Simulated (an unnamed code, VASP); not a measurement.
# Cross-check of TaC between VASP and the unnamed code, part 2 of 2

Aim: how closely do two programs agree when they are given the same cell, functional and k mesh? The cell is taken from a series of runs on this material, whose earlier steps may have relaxed, scaled, displaced or heated it; both programs get it as it stands.

VASP 6.6.1 and the unnamed code.

So far: The structure; VASP: zone-centre phonons, PBEsol, pair 1; the unnamed code: zone-centre phonons, PBEsol, pair 1; Differences.

**5. The unnamed code: zone-centre phonons, PBEsol, pair 2**

Level of this step: the unnamed code beside VASP: Kohn-Sham DFT, plane waves, PBEsol (unnamed code).

Second derivatives magnify differences that forces hide, and they need a tight electronic threshold. The cell compared in this pair holds 22.75 Å³, against 22.31 Å³ for the pair before.

The cell is taken from a series of runs on this material, whose earlier steps may have relaxed, scaled, displaced or heated it; both programs get it as it stands.

Input file input.yaml:

```yaml
crystal:
  lattice:
    - [0.0, 2.2489721487, 2.2489721487]
    - [2.2489721487, 0.0, 2.2489721487]
    - [2.2489721487, 2.2489721487, 0.0]
  atoms:
    - { symbol: C, position: [0.5, 0.5, 0.5] }
    - { symbol: Ta, position: [0.0, 0.0, 0.0] }
kpoints:
  mp_grid: { grid: [16, 16, 16] }
hamiltonian:
  xc: pbesol
  pseudopotentials: { kind: paw, paw: { folder: soft_1 }, xc_functional: pbe }
scf:
  occupations: { method: methfessel_paxton, width: 0.2 }
output:
  eigenvalues: true
phonons:
  method: dfpt
```

Command:

```bash
> dft run input.yaml --threads 4 --pin off --max-ram 10240MiB --backend cpu --events-out ev --progress --plain --runs-dir out
```

Numbers of over 12 decimals in the logs are rounded to 6 here.

Output:

```text
[...]
Crystal: 2 atoms, lattice volume = 22.750 Å³
Basis set: ecut = 420 eV, 459 PW (Γ), exchange–correlation on 48×48×48 points (8 copies of the dense FFT grid, shifted against one another)
Bands: 13, of which v1, the nominal top of the filled ones, is band 9 counted from 1 (8 counted from 0)
Symmetry: 48 space group operations
k-points: 349 of 4096 (irreducible under 8 space group operations, time reversal used)
[...]
k-point 2: bands = [... 5 lower, 16.2540, 16.7602, 16.7602, 18.4950, 18.4950, 19.4366, 21.8976, 21.8976, ... 4 higher]
  k-point 348: bands = [... 5 lower, 13.9767, 14.2402, 14.2402, 20.7112, 20.7112, 23.0948, 23.8738, 25.2622, ... 4 higher]
[...]
ASR residual: 1.823e-4 → 0.000e0 eV/Å²; symmetrization residual: 5.576e-7 eV/Å²
  ASR residual per site (eV/Å²): 1.82e-4 1.05e-4
  Γ frequencies (cm⁻¹): 0.00 0.00 0.00 521.91 521.91 521.91
[...]
[key lines of the parts left out:]
SCF converged after 8 iterations
Free energy (F): -10055.427442 eV
Fermi energy:    19.124457 eV
```

Run time: 14 s. Hardware: 4 threads of Intel Xeon at 2.70GHz, shared host; peak memory 0.64 GiB.

**6. VASP: zone-centre phonons, PBEsol, pair 2**

The same cell, functional, mesh and smearing now go to VASP, with its own data sets.

Input file INCAR:

```
SYSTEM = TaC
PREC = Accurate
ENCUT = 600
EDIFF = 1E-08
NELM = 120
ISMEAR = 1
SIGMA = 0.2
LREAL = .FALSE.
ALGO = Normal
GGA = PS
NBANDS = 13
LASPH = .TRUE.
LORBIT = 11
LWAVE = .FALSE.
LCHARG = .FALSE.
ISIF = 2
IBRION = 8
GGA_COMPAT = .FALSE.
KPAR = 2
```

Input file POSCAR:

```
TaC
1.0
    0.0000000000      2.2489721487      2.2489721487
    2.2489721487      0.0000000000      2.2489721487
    2.2489721487      2.2489721487      0.0000000000
C Ta
1 1
Direct
    0.5000000000      0.5000000000      0.5000000000
    0.0000000000      0.0000000000      0.0000000000
```

Input file KPOINTS:

```
Automatic mesh
0
Gamma
16 16 16
0 0 0
```

The projector-augmented-wave data sets are C and Ta_pv (PBE family, release 64).

Command:

```bash
> mpirun -np 2 vasp_std
```

Output:

```text
[banner, memory and clock lines left out]
running    2 mpi-ranks, on    1 nodes
[...]
[... a notice as in an earlier step ...]

 LDA part: xc-table for (Slater+PW92), standard interpolation
 POSCAR, INCAR and KPOINTS ok, starting setup
[...]
entering main loop
       N       E                     dE             d eps       ncg     rms          rms(c)
DAV:   1     0.870595424797E+02    0.87060E+02   -0.85884E+03  3770   0.125E+03
DAV:   2    -0.237067989422E+02   -0.11077E+03   -0.10565E+03  4545   0.319E+02
DAV:   3    -0.267333496135E+02   -0.30266E+01   -0.29973E+01  4661   0.468E+01
DAV:   4    -0.267555011935E+02   -0.22152E-01   -0.22145E-01  4135   0.431E+00
[...]
DAV:  13    -0.234962254472E+02    0.47498E-06   -0.27399E-07  4608   0.499E-03    0.372E-03
DAV:  14    -0.234962254274E+02    0.19803E-07   -0.11644E-07  4400   0.250E-03    0.423E-04
DAV:  15    -0.234962254299E+02   -0.24788E-08   -0.31439E-09  2065   0.469E-04
   1 F= -.23496225E+02 E0= -.23497287E+02  d E =0.318600E-02
[...]
RMM:  11    -0.119954102587E+00   -0.66493E-07   -0.82612E-09 17295   0.269E-05    0.168E-06
RMM:  12    -0.119954112931E+00   -0.10344E-07    0.35601E-09 16308   0.832E-06    0.957E-07
RMM:  13    -0.119954112124E+00    0.80745E-09   -0.12491E-09 10552   0.288E-06    0.572E-07
 first order change of Fermi-energy   0.86740E-04
 force on displaced ion       1 direction 1 : -11.319   0.000   0.000
 Linear response progress:
  Degree of freedom:   2/  2
       N       E                     dE             d eps       ncg     rms          rms(c)
RMM:   1    -0.143273845080E+00   -0.14327E+00    0.10958E+01  9390   0.268E+01
RMM:   2    -0.172047490996E+00   -0.28774E-01   -0.28855E-02 14054   0.163E+00    0.119E-01
RMM:   3    -0.171029320922E+00    0.10182E-02   -0.17911E-03 16577   0.315E-01    0.578E-02
RMM:   4    -0.170244767989E+00    0.78455E-03   -0.25784E-04 17625   0.123E-01    0.207E-02
[...]
RMM:  10    -0.169971853115E+00   -0.47208E-06   -0.36785E-07 17648   0.375E-04    0.235E-05
RMM:  11    -0.169972200239E+00   -0.34712E-06   -0.18274E-07 17661   0.226E-04    0.458E-06
RMM:  12    -0.169972193988E+00    0.62504E-08   -0.86767E-08 18213   0.119E-04    0.215E-06
 first order change of Fermi-energy   0.35340E-03
 force on displaced ion       2 direction 1 : -11.324   0.000   0.000
 Linear response finished
```

Parts of OUTCAR (step 6):

```text
  Total       -1.6779706     -1.6779706     -1.6779706      0.0000000     -0.0000000      0.0000000
  in kB     -118.1714860   -118.1714860   -118.1714860      0.0000000     -0.0000000      0.0000000
  external PRESSURE =    -118.1714860 kB  Pullay stress =       0.0000000 kB

 POSITION                                       TOTAL-FORCE (eV/Angst)
 -----------------------------------------------------------------------------------
      2.24897      2.24897      2.24897        -0.000000      0.000000     -0.000000
      0.00000      0.00000      0.00000         0.000000     -0.000000      0.000000
 -----------------------------------------------------------------------------------
    total drift:                                0.000000      0.000000      0.000000

[... 1 part as in an earlier step ...]

[... 1 further part left out ...]
```

**7. Side by side**

What differs besides the data sets and the points named for the pairs above, as far as they apply: the data sets hold 17 valence electrons in the unnamed code (on its PAW soft_1 files) and 15 in VASP. Total energies have different zeros and are not compared.

Compared:

| quantity | unnamed code | VASP | difference |
| --- | --- | --- | --- |
| optical mode 1 to 3 (cm⁻¹) | 521.9 | 522.8 | -0.16 % |

Modes are paired by rising frequency, not by their patterns, so a pair may set unlike modes beside each other; they are those without the splitting of longitudinal modes.

**8. What came out**

```json
{"r.m.s. difference of the optical zone-centre modes, each program's sorted by frequency (zone-centre phonons, PBEsol, pair 1)": "0.96 cm⁻¹", "r.m.s. difference of the optical zone-centre modes, each program's sorted by frequency (zone-centre phonons, PBEsol, pair 2)": "0.86 cm⁻¹"}
```

In words: The r.m.s. difference of the optical zone-centre modes, each program's sorted by frequency is 0.96 cm⁻¹ (zone-centre phonons, PBEsol, pair 1). The data sets hold unlike numbers of valence electrons (17 in the unnamed code and 15 in VASP), so part of the differences may come from the potentials. Such differences can come from data sets, numerical settings and the points named under the comparisons, not from the functional's error against experiment.

[Lines on the potential files, build, host, timing and source positions are cut from VASP's logs without a mark.]

[Logs are printed without paths, hosts, clocks, repeated set-up lines and the standing remarks that a program may print on its own settings, such as how far it seeks lower states.]

[Hosts, paths, dates, database ids (printed as entryN), source tags and the programs' standing remarks are cut or masked in the printed files.]

[VASP runs that did not converge can be left out without a line of their own.]
